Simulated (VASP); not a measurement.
# Ge: a series in uniaxial stress along [001]

Strain engineering needs slopes: what does uniaxial stress along [001] do to the lattice and the band edges of Ge?

Main program and level: VASP 6.6.1; PBEsol; plane waves and PAW (Ge_d), in the first sound run; inputs show where later runs differ.

## 1. Starting point

It takes space group Fd-3m (No. 227, cubic). Conventional cell: a = 5.658 Å, b = 5.658 Å, c = 5.658 Å, α = 90.00°, β = 90.00°, γ = 90.00°. Ge has 4 Ge at 2.45 Å nearest.

As a file:

```
Ge
1.0
     0.00000    2.82900    2.82900
     2.82900    0.00000    2.82900
     2.82900    2.82900    0.00000
Ge
2
Direct
  0.00000 0.00000 0.00000
  0.25000 0.25000 0.25000
```

## 2. Relax the crystal, PBEsol

The series starts from the cell that this level prefers, so that zero strain is near zero stress.

Level: PBEsol; plane waves and PAW (Ge_d).

File INCAR:

```
SYSTEM = Ge
PREC = Accurate
ENCUT = 470
EDIFF = 1E-07
NELM = 120
ISMEAR = 0
SIGMA = 0.02
LREAL = .FALSE.
ALGO = Normal
GGA = PS
NBANDS = 20
LASPH = .TRUE.
LORBIT = 11
LWAVE = .FALSE.
LCHARG = .FALSE.
KPAR = 16
IBRION = 2
NSW = 40
ISIF = 3
EDIFFG = -0.005
POTIM = 0.4
```

File POSCAR:

```
Ge
1.0
    0.0000000000      2.8290000000      2.8290000000
    2.8290000000      0.0000000000      2.8290000000
    2.8290000000      2.8290000000      0.0000000000
Ge
2
Direct
    0.0000000000      0.0000000000      0.0000000000
    0.2500000000      0.2500000000      0.2500000000
```

File KPOINTS:

```
Automatic mesh
0
Gamma
9 9 9
0 0 0
```

Potentials, in the order of the species: Ge_d (PBE family, release 64).

Started as:

```bash
$ mpirun -np 16 vasp_std
```

What it wrote:

```text
[banner, memory and clock lines left out]
running   16 mpi-ranks, on    1 nodes
[...]
|                                                                             |
|           W    W    AA    RRRRR   N    N  II  N    N   GGGG   !!!           |
|           W    W   A  A   R    R  NN   N  II  NN   N  G    G  !!!           |
|           W    W  A    A  R    R  N N  N  II  N N  N  G       !!!           |
|           W WW W  AAAAAA  RRRRR   N  N N  II  N  N N  G  GGG   !            |
|           WW  WW  A    A  R   R   N   NN  II  N   NN  G    G                |
|           W    W  A    A  R    R  N    N  II  N    N   GGGG   !!!           |
|                                                                             |
|     For optimal performance we recommend to set                             |
|       NCORE = 2 up to number-of-cores-per-socket                            |
|     NCORE specifies how many cores store one orbital (NPAR=cpu/NCORE).      |
|     This setting can greatly improve the performance of VASP for DFT.       |
[...]
DAV:  12    -0.986720076845E+01    0.32590E-06   -0.11601E-06  1832   0.202E-02    0.292E-04
DAV:  13    -0.986720072505E+01    0.43401E-07   -0.25219E-08   972   0.191E-03
   1 F= -.98672007E+01 E0= -.98671766E+01  d E =-.986720E+01
[...]
N       E                     dE             d eps       ncg     rms          rms(c)
DAV:   1    -0.987787164621E+01   -0.10671E-01   -0.13955E-01  1916   0.728E+00    0.599E-01
DAV:   2    -0.987012960994E+01    0.77420E-02   -0.10020E-02  1828   0.195E+00    0.297E-01
DAV:   3    -0.986767341153E+01    0.24562E-02   -0.38716E-03  1868   0.106E+00    0.698E-02
DAV:   4    -0.986749086421E+01    0.18255E-03   -0.46365E-04  1808   0.414E-01    0.149E-02
DAV:   5    -0.986748796901E+01    0.28952E-05   -0.30941E-05  1652   0.104E-01    0.107E-02
DAV:   6    -0.986748735535E+01    0.61366E-06   -0.18381E-06  1796   0.239E-02    0.613E-04
DAV:   7    -0.986748727221E+01    0.83139E-07   -0.95221E-08   964   0.523E-03
   2 F= -.98674873E+01 E0= -.98674661E+01  d E =-.286547E-03
 trial-energy change:   -0.000287  1 .order   -0.000299   -0.000583   -0.000016
 step:   1.0321(harm=  1.0277)  dis= 0.00000  next Energy=    -9.867488 (dE=-0.287E-03)
 reached required accuracy - stopping structural energy minimisation
```

Elapsed: 5.6 s, on 16 MPI ranks of AMD EPYC 9R45, shared host; peak memory 2.6 GiB.

Lines that name or quote the potential files are left out of all logs, and their timing lines are given in words.

From OUTCAR (step 2):

```text
  Total        0.0027004      0.0027004      0.0027004      0.0000000      0.0000000      0.0000000
  in kB        0.0949943      0.0949943      0.0949943      0.0000000      0.0000000      0.0000000
  external PRESSURE =       0.0949943 kB  Pullay stress =       0.0000000 kB

 POSITION                                       TOTAL-FORCE (eV/Angst)
 -----------------------------------------------------------------------------------
      2.83448      0.00000      2.83448         0.000000      0.000000      0.000000
      1.41724      1.41724      1.41724        -0.000000     -0.000000     -0.000000
 -----------------------------------------------------------------------------------
    total drift:                                0.000000      0.000000      0.000000

  FREE ENERGIE OF THE ION-ELECTRON SYSTEM (eV)
  ---------------------------------------------------
  free  energy   TOTEN  =        -9.8674872722 eV

  energy  without entropy=       -9.8674449503  energy(sigma->0) =       -9.86746611

 reached required accuracy - stopping structural energy minimisation

[... 3 further parts left out ...]
[key lines of the parts left out:]
E-fermi :   4.8111
```

This run gave:

* energy(sigma→0) of the program: -9.8675 eV
* stress, compression positive: xx, yy, zz 0.01, 0.01, 0.01 GPa
* volume: 45.546 Å³
* ionic steps: 2

## 3. Strain across the axis, PBEsol

One member in full: the axis is strained by 1 %, and the two directions across it are strained alike until their mean stress is under 0.012 GPa or five steps are spent.

Level: PBEsol; plane waves and PAW (Ge_d).

Changes to INCAR since step 2:

```diff
@@ -15,7 +15,7 @@
 LCHARG = .FALSE.
-KPAR = 16
-IBRION = 2
-NSW = 40
-ISIF = 3
-EDIFFG = -0.005
-POTIM = 0.4
+KPAR = 4
+IBRION = 1
+NSW = 25
+ISIF = 2
+EDIFFG = -0.004
+POTIM = 0.3
```

File POSCAR:

```
Ge
1.0
    0.0000000000      2.8259739150      2.8628221200
    2.8259739150      0.0000000000      2.8628221200
    2.8259739150      2.8259739150      0.0000000000
Ge
2
Direct
    0.0000000000      0.0000000000      0.0000000000
    0.2500000000      0.2500000000      0.2500000000
```

KPOINTS is that of step 2.

Started as:

```bash
$ mpirun -np 4 vasp_std
```

What it wrote:

```text
[banner, memory and clock lines left out]
running    4 mpi-ranks, on    1 nodes
[...]
[... a notice as in an earlier step ...]

 LDA part: xc-table for (Slater+PW92), standard interpolation
 POSCAR, INCAR and KPOINTS ok, starting setup
[...]
entering main loop
       N       E                     dE             d eps       ncg     rms          rms(c)
DAV:   1     0.173717855222E+03    0.17372E+03   -0.14099E+04  3200   0.360E+03
DAV:   2     0.142308602777E+02   -0.15949E+03   -0.15553E+03  3008   0.564E+02
DAV:   3    -0.926529037200E+01   -0.23496E+02   -0.23344E+02  3384   0.140E+02
DAV:   4    -0.100027543911E+02   -0.73746E+00   -0.73684E+00  3368   0.292E+01
[...]
DAV:  11    -0.986679554086E+01   -0.98157E-06   -0.59634E-06  4096   0.394E-02    0.179E-03
DAV:  12    -0.986679520929E+01    0.33157E-06   -0.11320E-06  3940   0.200E-02    0.279E-04
DAV:  13    -0.986679516649E+01    0.42805E-07   -0.23855E-08  2152   0.180E-03
   1 F= -.98667952E+01 E0= -.98667797E+01  d E =-.986680E+01
 BRION: g(F)=  0.112E-45 g(S)=  0.000E+00
 reached required accuracy - stopping structural energy minimisation
```

Elapsed: 9.8 s, on 4 MPI ranks; peak memory 0.62 GiB; 26 s of CPU time.

Parts of OUTCAR (step 3):

```text
  Total        0.0013020      0.0013020     -0.2634622      0.0000000      0.0000000     -0.0000000
  in kB        0.0456197      0.0456197     -9.2314125      0.0000000      0.0000000     -0.0000000
  external PRESSURE =      -3.0467243 kB  Pullay stress =       0.0000000 kB

 POSITION                                       TOTAL-FORCE (eV/Angst)
 -----------------------------------------------------------------------------------
      0.00000      0.00000      0.00000        -0.000000     -0.000000     -0.000000
      1.41299      1.41299      1.43141         0.000000      0.000000      0.000000
 -----------------------------------------------------------------------------------
    total drift:                                0.000000      0.000000      0.000000

  FREE ENERGIE OF THE ION-ELECTRON SYSTEM (eV)
  ---------------------------------------------------
  free  energy   TOTEN  =        -9.8667951665 eV

  energy  without entropy=       -9.8667642096  energy(sigma->0) =       -9.86677969

[... 1 part as in an earlier step ...]

[... 3 further parts left out ...]
[key lines of the parts left out:]
E-fermi :   4.8009
```

Numbers from this step:

```
energy(sigma→0) of the program : -9.8668 eV
stress, compression positive   : xx, yy, zz 0.00, 0.00, -0.92 GPa
ionic steps                    : 1
```

## 4. Band edges, HSE06

Short lines in KPOINTS_OPT sample the zone centre along and across the axis, for masses, and the other valleys.

Level: HSE06; plane waves and PAW (Ge_d).

File INCAR:

```
SYSTEM = Ge
PREC = Accurate
ENCUT = 470
EDIFF = 1E-06
NELM = 100
ISMEAR = 0
SIGMA = 0.02
LREAL = .FALSE.
ALGO = Normal
LHFCALC = .TRUE.
AEXX = 0.25
GGA = PE
HFSCREEN = 0.2
LASPH = .TRUE.
NBANDS = 19
PRECFOCK = Fast
LWAVE = .FALSE.
LCHARG = .FALSE.
KPAR = 4
```

POSCAR is that of step 3.

File KPOINTS:

```
Automatic mesh
0
Gamma
5 5 5
0 0 0
```

File KPOINTS_OPT:

```
Line mode
6
Line-mode
Reciprocal
  0.00000000   0.00000000   0.00000000
  0.02278161   0.02278161   0.00000000

  0.00000000   0.00000000   0.00000000
  0.00000000  -0.02248839  -0.02248839

  0.31000000   0.31000000   0.00000000
  0.50000000   0.50000000   0.00000000

  0.00000000   0.31000000   0.31000000
  0.00000000   0.50000000   0.50000000

  0.45000000   0.45000000   0.45000000
  0.50000000   0.50000000   0.50000000

  0.45000000   0.00000000   0.00000000
  0.50000000   0.00000000   0.00000000

  0.42500000   0.42500000   0.00000000
  0.42500000   0.44748839   0.02248839

  0.50000000   0.50000000   0.50000000
  0.48409831   0.51590169   0.50000000
```

Started as:

```bash
$ mpirun -np 4 vasp_std
```

What it wrote:

```text
[banner, memory and clock lines left out]
running    4 mpi-ranks, on    1 nodes
[...]
LDA part: xc-table for (Slater+PW92), standard interpolation
 found WAVECAR, reading the header
 POSCAR, INCAR and KPOINTS ok, starting setup
[...]
reading WAVECAR
 the WAVECAR file was read successfully
 initial charge from wavefunction
 entering main loop
       N       E                     dE             d eps       ncg     rms          rms(c)
DAV:   1    -0.106405181009E+02   -0.10641E+02   -0.12905E+00   891   0.220E+01    0.104E+00
DAV:   2    -0.106355482939E+02    0.49698E-02   -0.55859E-02   836   0.357E+00    0.742E-01
DAV:   3    -0.106326722195E+02    0.28761E-02   -0.98262E-03   921   0.185E+00    0.503E-01
DAV:   4    -0.106323978274E+02    0.27439E-03   -0.11375E-03   884   0.573E-01    0.314E-01
[...]
DAV:   9    -0.106322782905E+02    0.23624E-05   -0.59530E-07   544   0.564E-03    0.236E-02
DAV:  10    -0.106322769173E+02    0.13732E-05   -0.25092E-07   431   0.384E-03    0.139E-02
DAV:  11    -0.106322762919E+02    0.62544E-06   -0.11207E-07   369   0.271E-03
   1 F= -.10632276E+02 E0= -.10632276E+02  d E =-.203813E-23
 Start KPOINTS_OPT (optional k-point list driver)
k-point batch [1-18\48]
       N       E                     dE             ncg
DAV:   1    -0.451250765905E+04   -0.10349E+05      720
DAV:   2    -0.785564962523E+04   -0.33431E+04      684
DAV:   3    -0.831861100862E+04   -0.46296E+03      770
DAV:   4    -0.834417112813E+04   -0.25560E+02      732
DAV:   5    -0.834470004893E+04   -0.52892E+00      741
DAV:   6    -0.834471187229E+04   -0.11823E-01      755
DAV:   7    -0.834471235998E+04   -0.48769E-03      843
DAV:   8    -0.834471237495E+04   -0.14969E-04      659
DAV:   9    -0.834471237550E+04   -0.54987E-06      459
[...]
k-point batch [37-48\48]
       N       E                     dE             ncg
DAV:   1     0.154960912576E+04   -0.13962E+05      473
DAV:   2    -0.673292224434E+03   -0.22229E+04      456
DAV:   3    -0.962187101032E+03   -0.28889E+03      486
DAV:   4    -0.973199864439E+03   -0.11013E+02      525
DAV:   5    -0.973411505301E+03   -0.21164E+00      528
DAV:   6    -0.973417165659E+03   -0.56604E-02      528
DAV:   7    -0.973417408217E+03   -0.24256E-03      573
DAV:   8    -0.973417417571E+03   -0.93545E-05      490
DAV:   9    -0.973417418000E+03   -0.42933E-06      349
```

The job ended after 15 min (4 MPI ranks; peak memory 1.1 GiB; 40 min of CPU time).

From OUTCAR (step 4):

```text
  LATTYP: Found a body centered tetragonal cell.
 ALAT       =     3.9965306375
 C/A-ratio  =     1.4326536587

 Subroutine GETGRP returns: Found 16 space group operations
 (whereof  8 operations were pure point group operations)

The static configuration has the point symmetry D_2d.
 The point group associated with its full space group is D_4h.

 Found     18 irreducible k-points:

   k-points           NKPTS =     18   k-points in BZ     NKDIM =    125   number of bands    NBANDS=     19

   dimension x,y,z NGX =    28 NGY =   28 NGZ =   28
   dimension x,y,z NGXF=    56 NGYF=   56 NGZF=   56

   ENCUT  =  470.0 eV  34.54 Ry    5.88 a.u.   7.11  7.11  7.06*2*pi/ulx,y,z

   NELECT =      28.0000    total number of electrons

  exchange ACFDT corr.  =         0.00000000  see jH, gK, PRB 81, 115126

 E-fermi :   4.7485

 k-point     1 :       0.0000    0.0000    0.0000
  band No.  band energies     occupation
    ...
     10     -23.1078      2.00000
     11      -9.3912      2.00000
     12       4.5059      2.00000
     13       4.6130      2.00000
     14       4.6130      2.00000
     15       5.3974      0.00000
     16       7.7947      0.00000
     17       7.7947      0.00000
     18       7.8585      0.00000
     19      11.8022      0.00000

 k-point     2 :       0.2000    0.0000    0.0000
  band No.  band energies     occupation
    ...
     10     -23.0948      2.00000
     11      -8.8618      2.00000
     12       0.5933      2.00000
     13       3.8310      2.00000
     14       3.9226      2.00000
     15       6.1087      0.00000
     16       8.7287      0.00000
     17       8.7360      0.00000
     18      10.1504      0.00000
     19      13.4524      0.00000

 POSITION                                       TOTAL-FORCE (eV/Angst)
 -----------------------------------------------------------------------------------
      0.00000      0.00000      0.00000         0.000000      0.000000      0.000000
      1.41299      1.41299      1.43141        -0.000000     -0.000000     -0.000000
 -----------------------------------------------------------------------------------
    total drift:                                0.000000     -0.000000     -0.000000

  FREE ENERGIE OF THE ION-ELECTRON SYSTEM (eV)
  ---------------------------------------------------
  free  energy   TOTEN  =       -10.6322762919 eV

  energy  without entropy=      -10.6322762919  energy(sigma->0) =      -10.63227629

[... 1 part as in an earlier step ...]

[... 7 further parts left out ...]
```

Numbers from this step:

| Quantity | Value |
| --- | --- |
| energy(sigma→0) of the program | -10.6323 eV |

## 5. The table

Hybrid runs start from orbitals of a short PBEsol run, not shown.

The other members went through these steps as far as the tables show, with the same cutoff and, step by step, the same mesh; 36 runs are not shown. The session took 8.3 core hours (wall time by ranks) on a shared machine.

| strain along the axis (%) | strain across the axis (%) | stress along the axis, tension positive (GPa) | energy above the unstrained row (meV/atom) |
| --- | --- | --- | --- |
| -2.000 | 0.569 | -1.735 | 2.654 |
| -1.500 | 0.412 | -1.293 | 1.509 |
| -1.000 | 0.274 | -0.838 | 0.685 |
| -0.500 | 0.127 | -0.391 | 0.168 |
| 0 | -0.028 | 0.011 | 0.000 |
| 0.500 | -0.166 | 0.451 | 0.068 |
| 1.000 | -0.300 | 0.923 | 0.484 |
| 1.500 | -0.419 | 1.410 | 1.217 |
| 2.000 | -0.550 | 1.873 | 2.277 |

Slopes at zero strain, from cubics through all rows: strain ratio -0.285, stress over strain 87 GPa.

Band edges at HSE06, counted from the valence-band top at Γ, with one row partly withheld:

| strain along the axis (%) | gap (eV) | conduction band at Γ (eV) | Δ or X valley along z (eV) | Δ or X valley along x (eV) | L valley along [111] (eV) | L valley along [-111] (eV) | second valence level below the top (eV) | third valence level below the top (eV) |
| --- | --- | --- | --- | --- | --- | --- | --- | --- |
| -2.000 | 0.710 | 0.811 | 0.780 | 1.037 | 0.710 | 0.710 | 0.207 | 0.207 |
| -1.500 | 0.744 | 0.829 | 0.862 | 1.051 | 0.744 | 0.744 | 0.154 | 0.154 |
| -1.000 | 0.774 | ? | 0.941 | 1.067 | 0.774 | 0.774 | 0.103 | 0.103 |
| -0.500 | 0.803 | 0.855 | 1.021 | 1.083 | 0.803 | 0.803 | 0.051 | 0.051 |
| 0 | 0.830 | 0.868 | 1.100 | 1.097 | 0.830 | 0.830 | 0.000 | 0.002 |
| 0.500 | 0.804 | 0.827 | 1.127 | 1.061 | 0.804 | 0.804 | 0.000 | 0.055 |
| 1.000 | 0.775 | 0.784 | 1.153 | 1.027 | 0.775 | 0.775 | 0.000 | 0.107 |
| 1.500 | 0.738 | 0.738 | 1.179 | 0.993 | 0.745 | 0.745 | 0.000 | 0.159 |
| 2.000 | 0.694 | 0.694 | 1.204 | 0.958 | 0.713 | 0.713 | 0.000 | 0.211 |

Conduction masses, in electron masses:

```csv
strain along the axis (%),"conduction mass at Γ, along the axis","conduction mass at Γ, across it","Δz mass, longitudinal","Δz mass, transverse, at 0.85 of Γ–X","L [111] mass, longitudinal","L [111] mass, transverse along [1-10]"
-2.000,0.035,0.040,0.854,0.185,1.558,0.081
-1.500,0.035,0.039,0.860,0.185,1.568,0.082
-1.000,0.035,0.038,0.865,0.184,1.565,0.082
-0.500,0.035,0.037,0.870,0.184,1.568,0.083
0,0.036,0.036,0.875,0.183,1.572,0.083
0.500,0.036,0.034,0.882,0.183,1.563,0.084
1.000,0.036,0.033,0.862,0.182,1.550,0.084
1.500,0.036,0.032,0.866,0.182,1.554,0.085
2.000,0.036,0.030,0.873,0.182,1.551,0.085
```

## 6. A fit to the known rows

The quantity to fit is the conduction level at Γ above the mean of the three top valence levels at HSE06: 0.949, 0.931, 0.889, 0.869, 0.845, 0.820, 0.791, 0.764 eV in the rows shown.

Fitting a parabola to the 8 known rows (e: strain in %) gives E = − 0.002992 e² − 0.04622 e + 0.8684 in eV; the residuals are 9.7e-4 eV r.m.s.

For the withheld row, e = -1, the fit gives 0.9116 eV.

## 7. The withheld row

The calculation gives 0.9094 eV, so the prediction is 0.0022 eV too high, more than twice the residual of the fit.

## 8. Results

```yaml
poisson_ratio: 0.285
young_s_modulus_along_the_axis: 87 GPa
gap_of_the_unstrained_cell_hse06: 0.83 eV
slope_at_zero_strain_of_the_conduction_level_at_gamma_above_the_mean_of_the_three_top_valence_levels_hse06: -46 meV per %
error_of_the_predicted_row: 2.2 meV
valence_shear_potential_b_hse06: 2.72 eV
```

As a check, the curvature of the energy gives 85 GPa for the same modulus (energy per volume = E/2 × strain²), 3 % from the slope of the stress. At HSE06 the lowest conduction valley is in turn L, Γ from the first row to the last, and the gap runs between 0.69 and 0.83 eV. At zero strain Γ and L lie only 38 meV apart here, so their order is sensitive to the level and the lattice constant. Without spin-orbit coupling the three valence levels split by 3|b| times the difference of the strains; the rows within 1 % give |b| = 2.72 eV. The gap at PBEsol is under 0.05 eV in some or all rows and is left out; the elastic columns come from such cells and can be uneven. Hole masses are left out throughout, since the top bands are degenerate or cross in many series; of conduction masses, those of the Γ, L and (for Si and Ge under (001) strain) Δ valleys are kept where they change by under an eighth between rows. A measured gap of unstrained Ge is 0.74 eV (arxiv:cond-mat/0503738, indirect gap, 4.2 K); the static gaps here belong to the lattice relaxed at PBEsol. HSE06 ran on a coarser mesh than the semilocal levels. Spin-orbit coupling is left out at HSE06, so the valence splittings there lack it. Δ or X levels are the lowest on their line, refined by a parabola unless they lie at X; the gap is read from all points sampled and can differ from the lowest valley by some meV, or by tens of meV where strain moves the valence top off Γ. Temperature, zero-point motion and excitons are left out.

[Lines on the potential files, build, host, timing and source positions are cut from VASP's logs without a mark.]

[Logs are printed without paths, hosts, clocks, repeated set-up lines and the standing remarks that a program may print on its own settings, such as how far it seeks lower states.]

[Hosts, paths, dates, database ids (printed as entryN), source tags and the programs' standing remarks are cut or masked in the printed files.]

[In band tables of VASP the shares of atoms and orbitals are scaled to a sum of 1 inside the atoms' spheres.]
